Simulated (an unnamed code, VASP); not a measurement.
# Cross-check of TlBr between VASP and the unnamed code

One calculation is typed for both programs; each brings its own data sets and cutoff. How far apart do they land? The cell comes out of the VASP series on this material, whose earlier steps may have relaxed, scaled or displaced it; both programs get it as it stands.

Calculated with the unnamed code; plane waves, with VASP 6.6.1 beside it; relaxation of cell and atoms at PBEsol.

**1. Starting point**

It takes space group Pm-3m (No. 221, cubic). The conventional cell has a = 3.913 Å, b = 3.913 Å, c = 3.913 Å, α = 90.00°, β = 90.00°, γ = 90.00°. Nearest to Tl lie 8 Br at 3.39 Å. Br has 8 Tl at 3.39 Å nearest. Farther neighbours and most contacts between anions are not listed.

Coordinates:

```xyz
2
Lattice="3.9129 0.0000 0.0000 0.0000 3.9129 0.0000 0.0000 0.0000 3.9129" Properties=species:S:1:pos:R:3 pbc="T T T"
Tl    0.0000    0.0000    0.0000
Br    1.9564    1.9564    1.9564
```

**2. VASP: relaxation of cell and atoms, PBEsol**

The relaxed volume is the usual yardstick between codes: its relative difference is about their pressure difference at one cell divided by the bulk modulus.

Lines of VASP's logs that name or quote its potential files are left out.

The input, INCAR:

```
SYSTEM = TlBr
PREC = Accurate
ENCUT = 450
EDIFF = 1E-06
NELM = 100
ISMEAR = 0
SIGMA = 0.03
LREAL = .FALSE.
ALGO = Normal
GGA = PS
NBANDS = 16
LORBIT = 11
LWAVE = .FALSE.
LCHARG = .FALSE.
KPAR = 4
IBRION = 2
NSW = 50
ISIF = 3
EDIFFG = -0.006
```

The input, POSCAR:

```
TlBr
1.0
    3.9128847420      0.0000000000      0.0000000000
    0.0000000000      3.9128847420      0.0000000000
    0.0000000000      0.0000000000      3.9128847420
Tl Br
1 1
Direct
    0.0000000000      0.0000000000      0.0000000000
    0.5000000000      0.5000000000      0.5000000000
```

The input, KPOINTS:

```
Automatic mesh
0
Gamma
6 6 6
0 0 0
```

Potentials, in the order of the species: Tl_d and Br (PBE family, release 64).

The run is started by

```sh
> mpirun -np 4 vasp_std
```

Numbers of over 12 decimals in the logs are rounded to 6 here.

The program printed:

```text
[banner, memory and clock lines left out]
running    4 mpi-ranks, on    1 nodes
 distrk:  each k-point on    1 cores,    4 groups
 distr:  one band on    1 cores,    1 groups

 POSCAR found type information on POSCAR TlBr
 POSCAR found :  2 types and       2 ions
|                                                                             |
|               ----> ADVICE to this user running VASP <----                  |
|                                                                             |
|     You enforced a specific xc type in the INCAR file but a different       |
|     [... a line on the potential file left out ...]
|     I HOPE YOU KNOW WHAT YOU ARE DOING!                                     |
|                                                                             |

 LDA part: xc-table for (Slater+PW92), standard interpolation
 POSCAR, INCAR and KPOINTS ok, starting setup
 FFT: planning ... GRIDC
 FFT: planning ... GRID_SOFT
 FFT: planning ... GRID
 WAVECAR not read
 entering main loop
       N       E                     dE             d eps       ncg     rms          rms(c)
DAV:   1     0.845748301733E+02    0.84575E+02   -0.92615E+03   696   0.976E+02
DAV:   2    -0.336657186624E+01   -0.87941E+02   -0.85404E+02   840   0.210E+02
DAV:   3    -0.622586518051E+01   -0.28593E+01   -0.28565E+01   720   0.343E+01
DAV:   4    -0.623963715189E+01   -0.13772E-01   -0.13771E-01   832   0.291E+00
DAV:   5    -0.623977483232E+01   -0.13768E-03   -0.13768E-03   744   0.268E-01    0.319E+00
DAV:   6    -0.605050694930E+01    0.18927E+00   -0.30825E-01   688   0.308E+00    0.183E+00
DAV:   7    -0.603144729363E+01    0.19060E-01   -0.91774E-02   696   0.146E+00    0.910E-01
DAV:   8    -0.603092988642E+01    0.51741E-03   -0.12172E-02   728   0.756E-01    0.176E-01
DAV:   9    -0.603069424956E+01    0.23564E-03   -0.10080E-03   744   0.190E-01    0.583E-02
DAV:  10    -0.603075001529E+01   -0.55766E-04   -0.13029E-04   728   0.636E-02    0.163E-02
DAV:  11    -0.603074746076E+01    0.25545E-05   -0.13091E-05   736   0.244E-02    0.476E-03
DAV:  12    -0.603074767868E+01   -0.21793E-06   -0.11172E-06   576   0.645E-03
   1 F= -.60307477E+01 E0= -.60307477E+01  d E =-.603075E+01
 curvature:   0.00 expect dE= 0.000E+00 dE for cont linesearch  0.000E+00
 trial: gam= 0.00000 g(F)=  0.000E+00 g(S)=  0.177E-04 ort = 0.000E+00 (trialstep = 0.100E+01)
 search vector abs. value=  0.177E-04
 bond charge predicted
       N       E                     dE             d eps       ncg     rms          rms(c)
DAV:   1    -0.603099590605E+01   -0.24845E-03   -0.41592E-03   672   0.502E-01    0.867E-02
DAV:   2    -0.603079246207E+01    0.20344E-03   -0.36588E-04   704   0.141E-01    0.286E-02
DAV:   3    -0.603076160082E+01    0.30861E-04   -0.10646E-04   696   0.779E-02    0.213E-02
DAV:   4    -0.603075987317E+01    0.17277E-05   -0.27482E-06   720   0.112E-02    0.232E-03
DAV:   5    -0.603075973757E+01    0.13559E-06   -0.75162E-07   392   0.652E-03
   2 F= -.60307597E+01 E0= -.60307597E+01  d E =-.120589E-04
 trial-energy change:   -0.000012  1 .order   -0.000011   -0.000018   -0.000004
 step:   1.3257(harm=  1.3257)  dis= 0.00000  next Energy=    -6.030759 (dE=-0.117E-04)
 reached required accuracy - stopping structural energy minimisation
```

OUTCAR, selected parts (step 2):

```text
ion  position               nearest neighbor table
   1  0.000  0.000  0.000-   2 3.39   2 3.39   2 3.39   2 3.39   2 3.39   2 3.39   2 3.39   2 3.39

  LATTYP: Found a simple cubic cell.
 ALAT       =     3.9128847420

 Subroutine GETGRP returns: Found 48 space group operations
 (whereof 48 operations were pure point group operations)

The static configuration has the point symmetry O_h .

 Found     20 irreducible k-points:

   k-points           NKPTS =     20   k-points in BZ     NKDIM =     20   number of bands    NBANDS=     16

   dimension x,y,z NGX =    28 NGY =   28 NGZ =   28
   dimension x,y,z NGXF=    56 NGYF=   56 NGZF=   56

   ENCUT  =  450.0 eV  33.07 Ry    5.75 a.u.   6.77  6.77  6.77*2*pi/ulx,y,z

   NELECT =      20.0000    total number of electrons

 k-points in reciprocal lattice and weights: Automatic mesh
   0.00000000  0.00000000  0.00000000       0.005
   0.16666667  0.00000000  0.00000000       0.028
   0.33333333  0.00000000  0.00000000       0.028
   0.50000000  0.00000000  0.00000000       0.014
   0.16666667  0.16666667  0.00000000       0.056
   0.33333333  0.16666667  0.00000000       0.111
   0.50000000  0.16666667  0.00000000       0.056
   0.33333333  0.33333333  0.00000000       0.056
   0.50000000  0.33333333  0.00000000       0.056
[...]
0.50000000  0.50000000  0.33333333       0.028
   0.50000000  0.50000000  0.50000000       0.005

 average (electrostatic) potential at core
       1 -85.2100       2 -61.7471

 E-fermi :   2.9816

 k-point     1 :       0.0000    0.0000    0.0000
  band No.  band energies     occupation
    ...
      6      -7.1622      2.00000
      7      -2.0375      2.00000
      8       1.2613      2.00000
      9       1.2613      2.00000
     10       1.2613      2.00000
     11       9.5258      0.00000
     12       9.5258      0.00000
     13      10.1432      0.00000
     14      10.1432      0.00000
     15      10.1432      0.00000
    ...

 k-point     2 :       0.1667    0.0000    0.0000
  band No.  band energies     occupation
    ...
      6      -7.1605      2.00000
      7      -2.3246      2.00000
      8       1.3915      2.00000
      9       1.3915      2.00000
     10       1.4558      2.00000
     11       7.9660      0.00000
     12       9.6931      0.00000
     13       9.7105      0.00000
     14       9.7105      0.00000
     15      11.1671      0.00000
    ...

 k-point     3 :       0.3333    0.0000    0.0000
  band No.  band energies     occupation
    ...
      6      -7.1571      2.00000
      7      -2.8616      2.00000
      8       1.6755      2.00000
      9       1.6755      2.00000
     10       2.0934      2.00000
     11       5.7187      0.00000
     12       8.8743      0.00000
     13       8.8743      0.00000
     14      10.1382      0.00000
     15      13.6085      0.00000
    ...

  Total        0.0038382      0.0038382      0.0038382     -0.0000000      0.0000000     -0.0000000
  in kB        0.1025316      0.1025316      0.1025316     -0.0000000      0.0000000     -0.0000000
  external PRESSURE =       0.1025316 kB  Pullay stress =       0.0000000 kB

  energy-cutoff  :      450.00
  volume of cell :       59.98
      direct lattice vectors                 reciprocal lattice vectors
     3.914359297 -0.000000000 -0.000000000     0.255469650 -0.000000000 -0.000000000
     0.000000000  3.914359297  0.000000000     0.000000000  0.255469650  0.000000000
     0.000000000 -0.000000000  3.914359297     0.000000000 -0.000000000  0.255469650

 POSITION                                       TOTAL-FORCE (eV/Angst)
 -----------------------------------------------------------------------------------
      0.00000      0.00000      0.00000        -0.000000      0.000000      0.000000
      1.95718      1.95718      1.95718         0.000000     -0.000000      0.000000
 -----------------------------------------------------------------------------------
    total drift:                                0.000000      0.000000      0.000000

  FREE ENERGIE OF THE ION-ELECTRON SYSTEM (eV)
  ---------------------------------------------------
  free  energy   TOTEN  =        -6.0307597376 eV

  energy  without entropy=       -6.0307597376  energy(sigma->0) =       -6.03075974

 reached required accuracy - stopping structural energy minimisation

 total charge
# of ion       s       p       d       tot
------------------------------------------
    1        1.296   0.147   9.664  11.107
    2        1.609   3.202   0.009   4.820
--------------------------------------------------
tot          2.905   3.349   9.673  15.927

[... 3 further parts left out ...]
```

**3. The unnamed code: relaxation of cell and atoms, PBEsol**

The unnamed code runs on its default PAW (the set named soft_2) files.

The same cell, functional, mesh and smearing now go to the unnamed code, which takes its cutoff from its data sets.

The input, input.yaml:

```yaml
crystal:
  lattice:
    - [3.912884742, 0.0, 0.0]
    - [0.0, 3.912884742, 0.0]
    - [0.0, 0.0, 3.912884742]
  atoms:
    - { symbol: Tl, position: [0.0, 0.0, 0.0] }
    - { symbol: Br, position: [0.5, 0.5, 0.5] }
hamiltonian:
  xc: pbesol
  pseudopotentials: { kind: paw }
kpoints:
  mp_grid: { grid: [6, 6, 6] }
scf:
  occupations: { method: gaussian, width: 0.03 }
relax:
  f_tol: 0.01
  max_steps: 60
  cell: { stress_tol: 0.05 }
output:
  forces: true
  stress: true
```

The run is started by

```sh
> dft run input.yaml --threads 4 --pin off --max-ram 9216MiB --backend cpu --events-out ev --progress --plain --runs-dir out
```

The program printed:

```text
Engine: dft, aarch64-unknown-linux-gnu
Pseudopotentials: kind: paw
Pseudopotential: Tl, paw, valence charge 13, recommended cutoff 420 eV (normal), Tl.paw
Pseudopotential: Br, paw, valence charge 7, recommended cutoff 420 eV (normal), Br.paw
Functional definition: PBEsol
  exchange = pbesol_x
  correlation = pbesol_c
Crystal: 2 atoms, lattice volume = 59.909 Å³
Basis set: ecut = 420 eV, 1189 PW (Γ), exchange–correlation on 54×54×54 points (8 copies of the dense FFT grid, shifted against one another)
Bands: 14, of which v1, the nominal top of the filled ones, is band 10 counted from 1 (9 counted from 0)
Symmetry: 48 space group operations
Space group: Pm-3m (ITA 221), of the structure as read, at distance tolerance 3.9e-5 Å
k-points: 20 of 216
Non-local potential: Tl, projectors of the file, l = 0: 2, l = 1: 2, l = 2: 2, l = 3: 1
Non-local potential: Br, projectors of the file, l = 0: 2, l = 1: 2, l = 2: 2
PAW form: soft (Blöchl's): semilocal exchange-correlation on the pseudo side does not see the compensation charge
PAW frozen core: Tl, regenerated for the run's functional, and the local potential with it (the file was generated under x = pbe(κ = 0.804, μ = 0.219515), c = pbe(β = 0.066725))
PAW frozen core: Br, regenerated for the run's functional, and the local potential with it (the file was generated under x = pbe(κ = 0.804, μ = 0.219515), c = pbe(β = 0.066725))
PAW one-centre angular grid: Tl, 590 points (default); XC on 64 Gauss nodes
PAW one-centre angular grid: Br, 110 points (default); XC on 64 Gauss nodes
Initial density: superposition of atomic densities (neutral atoms: chi_scale 0, normalization atom), corrected by the library's trained network
Initial wavefunctions: pseudopotential atomic-orbital guess
Functional: x = pbesol(κ = 0.804, μ = 0.123457), c = pbesol(β = 0.046)
SCF iter   1: F=—  HF=-14033.700638 eV  |F-HF|=—  |Δ(HF+E_count)|=         —  Δρ=2.70e-3  dr2=7.63e-3  ethr=1.77e-3  ⟨swp⟩=6.7  Hψ=1628  notcnv=0
preconditioner: auto → Resta (q_TF=auto, 2.272 Å⁻¹)  ε∞=3.7  [insulator: Δε(μ)=1.536 eV  Ē_g=13.039 eV  σ=0.030 eV  W_gap=1.00  n_scr=18 (ndim 8)  ℏωp=21.5 eV  f_vac=0.000  D(μ)=0.00/eV (n_scr^D=0)  ε∞_Penn≈3.7]
SCF iter   2: F=—  HF=-14033.697233 eV  |F-HF|=—  |Δ(HF+E_count)|=   3.40e-3  Δρ=1.39e-3  dr2=2.00e-3  ethr=3.81e-5  ⟨swp⟩=2.4  Hψ=661  notcnv=0
SCF iter   3: F=—  HF=-14033.696861 eV  |F-HF|=—  |Δ(HF+E_count)|=   3.72e-4  Δρ=3.41e-4  dr2=5.84e-5  ethr=9.99e-6  ⟨swp⟩=2.2  Hψ=480  notcnv=0
SCF iter   4: F=—  HF=-14033.696869 eV  |F-HF|=—  |Δ(HF+E_count)|=   8.12e-6  Δρ=1.16e-4  dr2=1.47e-5  ethr=2.92e-7  ⟨swp⟩=2.0  Hψ=480  notcnv=0
SCF iter   5: F=—  HF=-14033.696869 eV  |F-HF|=—  |Δ(HF+E_count)|=   4.13e-8  Δρ=4.29e-5  dr2=2.03e-6  ethr=7.34e-8  ⟨swp⟩=2.0  Hψ=381  notcnv=0
SCF iter   6: F=-14033.696869 eV  HF=-14033.696869 eV  |F-HF|=7.72e-9  |Δ(HF+E_count)|=   5.24e-8  Δρ=5.84e-6  dr2=2.31e-8  ethr=5.00e-10  ⟨swp⟩=3.9  Hψ=1180  notcnv=0
SCF 1 converged in 6 iterations: F = -14033.696869 eV  dr2 = 2.31e-8
  greatest PAW one-centre occupation: 0.966 electrons in one spin orbital (limit 2), on the Tl atom at site 0 (counted from 0), in its partial waves of l = 2
relax step   1: F+E_penalty+E_count = -14033.69686884 eV  Δ(F+E_penalty+E_count) = +0.000e0 eV  max|allowed force component| = 6.837e-30 eV/Å  Δτ_max = 0.0000 Å  P = +0.045 GPa  Ω = 59.909 Å³  (6 SCF iters, dr2 threshold 1.00e-7 eV, accepted)
Initial density: handed on by an earlier stage of this run
Initial wavefunctions: pseudopotential atomic-orbital guess (no wavefunctions were taken with the density)
iter 1 solved again at ethr=6.12e-7 eV; its pass at ethr=3.10e-3 eV (dr2=1.22e-4 eV) is discarded
SCF iter   1: F=—  HF=-14033.696863 eV  |F-HF|=—  |Δ(HF+E_count)|=         —  Δρ=5.99e-6  dr2=2.19e-8  ethr=6.12e-7  ⟨swp⟩=3.1  Hψ=2505  notcnv=0
eigensolver tolerance schedule: the retry pair's looser diagonalisation over-reported the residual by 5596.44 of it (diagonalisation noise at an unbounded share of the residual, at the tolerance the schedule requests for it); recorded, not acted on — ethr = c·dr2/N_el stays at c = 1.0e-1
preconditioner: auto → Resta (q_TF=auto, 2.272 Å⁻¹)  ε∞=3.7  [insulator: Δε(μ)=1.583 eV  Ē_g=13.068 eV  σ=0.030 eV  W_gap=1.00  n_scr=18 (ndim 8)  ℏωp=21.5 eV  f_vac=0.000  D(μ)=0.00/eV (n_scr^D=0)  ε∞_Penn≈3.7]
SCF iter   2: F=—  HF=-14033.696869 eV  |F-HF|=—  |Δ(HF+E_count)|=   6.17e-6  Δρ=3.52e-6  dr2=8.36e-9  ethr=1.09e-10  ⟨swp⟩=3.2  Hψ=675  notcnv=0
SCF iter   3: F=—  HF=-14033.696869 eV  |F-HF|=—  |Δ(HF+E_count)|=   5.83e-9  Δρ=1.26e-6  dr2=5.91e-10  ethr=4.18e-11  ⟨swp⟩=2.2  Hψ=393  notcnv=0
SCF iter   4: F=—  HF=-14033.696869 eV  |F-HF|=—  |Δ(HF+E_count)|=  4.87e-10  Δρ=5.18e-7  dr2=7.14e-11  ethr=2.96e-12  ⟨swp⟩=2.7  Hψ=478  notcnv=0
SCF iter   5: F=-14033.696869 eV  HF=-14033.696869 eV  |F-HF|=3.64e-12  |Δ(HF+E_count)|=  2.00e-11  Δρ=1.18e-7  dr2=2.70e-12  ethr=1.00e-12  ⟨swp⟩=6.0  Hψ=1321  notcnv=0
SCF 2 converged in 5 iterations: F = -14033.696869 eV  dr2 = 2.70e-12
relax step   2: F+E_penalty+E_count = -14033.69686885 eV  Δ(F+E_penalty+E_count) = -5.617e-9 eV  max|allowed force component| = 5.325e-30 eV/Å  Δτ_max = 0.0000 Å  P = +0.046 GPa  Ω = 59.909 Å³  stress off target by 4.55e-2 GPa  SCF on the basis re-selected at this cell (its energy is not comparable with the rows above)  (5 SCF iters)
basis re-selected at this cell: Δ(F+E_penalty+E_count) = -5.617e-9 eV, ΔP = +0.000 GPa vs the last step (what re-selecting the basis moved, of the pressure what is left beyond the Pulay correction that the steps carried, after the strain that the cell walked since its last selection, with what the two solves' SCF thresholds leave and, on support functions, any second-order correction that the steps lacked; it is no m [...]
SCF converged after 5 iterations
Free energy (F): -14033.696869 eV
Harris-Foulkes:  -14033.696869 eV  (|F-HF|=3.64e-12)
Internal energy: -14033.696869 eV  (E = F + TS)
E sigma→0 (E₀):  -14033.696869 eV
Fermi energy:    6.526867 eV
--- Per-component energies (eV) ---
  E_band       = -33.123677
  E_kinetic    = 464.817823
  E_local      = -1186.724732  (includes V_loc(G=0)·N_el)
  E_nonlocal   = 390.422415
  E_hartree    = 413.182998
  E_xc         = -490.686294
  E_vxc        = -246.214080  (∫ρ·V_xc dr)
  E_paw        = -12218.168132  (= ΣΔE_a)
  E_vpaw       = -281.791105  (= ΣTr[D̂ρ^β])
  E_aug_tail   = 0.000033  (compensation charges beyond the density's cutoff)
  E_ewald      = -1406.671514
  E_core_change = 0.130535  (= ΣΔE_core)
  E_smearing   = -0.000000  (= −TS)
  E_closure    = -0.000000  (closes the sum)
  Σ components = -14033.696869   (vs F -14033.696869, Δ=0.00e0)
--- Forces (eV/Å), atoms counted from 1 ---
  atom   1  Tl    -0.00000000     0.00000000    -0.00000000
  atom   2  Br     0.00000000    -0.00000000     0.00000000
  max |Σ_I F_I| component: 5.65e-30 eV/Å
--- Stress (GPa, compression-positive) ---
        0.045504      -0.000000       0.000000
        0.000000       0.045504      -0.000000
        0.000000       0.000000       0.045504
  P = ⅓ Tr σ = 0.0455 GPa (0.455 kbar)
--- Relaxed structure (1 steps of the walk, 1 accepted, 1 SCFs on fresh bases) ---
  F+E_penalty+E_count = -14033.69686885 eV   max|allowed force component| = 5.325e-30 eV/Å   (the final SCF, on the basis selected at the relaxed cell)
  cell:  # Å, volume = 59.9089 Å³
    - [3.912884742, 0.0, 0.0]
    - [0.0, 3.912884742, 0.0]
    - [0.0, 0.0, 3.912884742]
  atoms:
    - { symbol: Tl, position: [0.0, 0.0, 0.0] }
    - { symbol: Br, position: [0.500000, 0.500000, 0.500000] }
```

It took 0.66 s on 4 threads of Arm Neoverse V2, shared host; peak memory 0.35 GiB; 2 s of CPU time.

**4. Comparison**

Known differences besides the PAW data sets themselves: both relaxations stop at a tolerance, which leaves soft axes loose, and VASP keeps its plane-wave basis; the cutoff is 420 eV in the unnamed code and 450 eV in VASP; the unnamed code makes its cores anew for this functional, VASP keeps those of its PBE data sets; VASP leaves aspherical gradient terms in its spheres out (LASPH is not set), the unnamed code keeps them; the unnamed code adds a Pulay correction to the stress that steers its cell, VASP none. Total energies have different zeros and are not compared.

The two programs side by side:

| quantity | unnamed code | VASP | difference |
| --- | --- | --- | --- |
| volume (Å³) | 59.91 | 59.98 | -0.11 % |
| edge a after relaxation, in the typed setting (Å) | 3.913 | 3.914 | -0.04 % |

The walks stopped with 0.05 GPa left in the unnamed code and 0.01 GPa in VASP; each walk ends within a tolerance, so the volume difference is uncertain by about these residues over the bulk modulus, most in soft cells.

**5. What came out**

```
difference in volume (relaxation of cell and atoms, PBEsol) : -0.11 %
```

The difference in volume is -0.11 % (relaxation of cell and atoms, PBEsol), within the 1.2 % picked in this series as the mark of a large difference, as far as the stopping tolerances let one tell. 1 further run on this material is not shown. How closely two codes agree says nothing of how well the functional describes the real material.

[Lines on the potential files, build, host, timing and source positions are cut from VASP's logs without a mark.]

[Logs are printed without paths, hosts, clocks, repeated set-up lines and the standing remarks that a program may print on its own settings, such as how far it seeks lower states.]

[Hosts, paths, dates, database ids (printed as entryN), source tags and the programs' standing remarks are cut or masked in the printed files.]
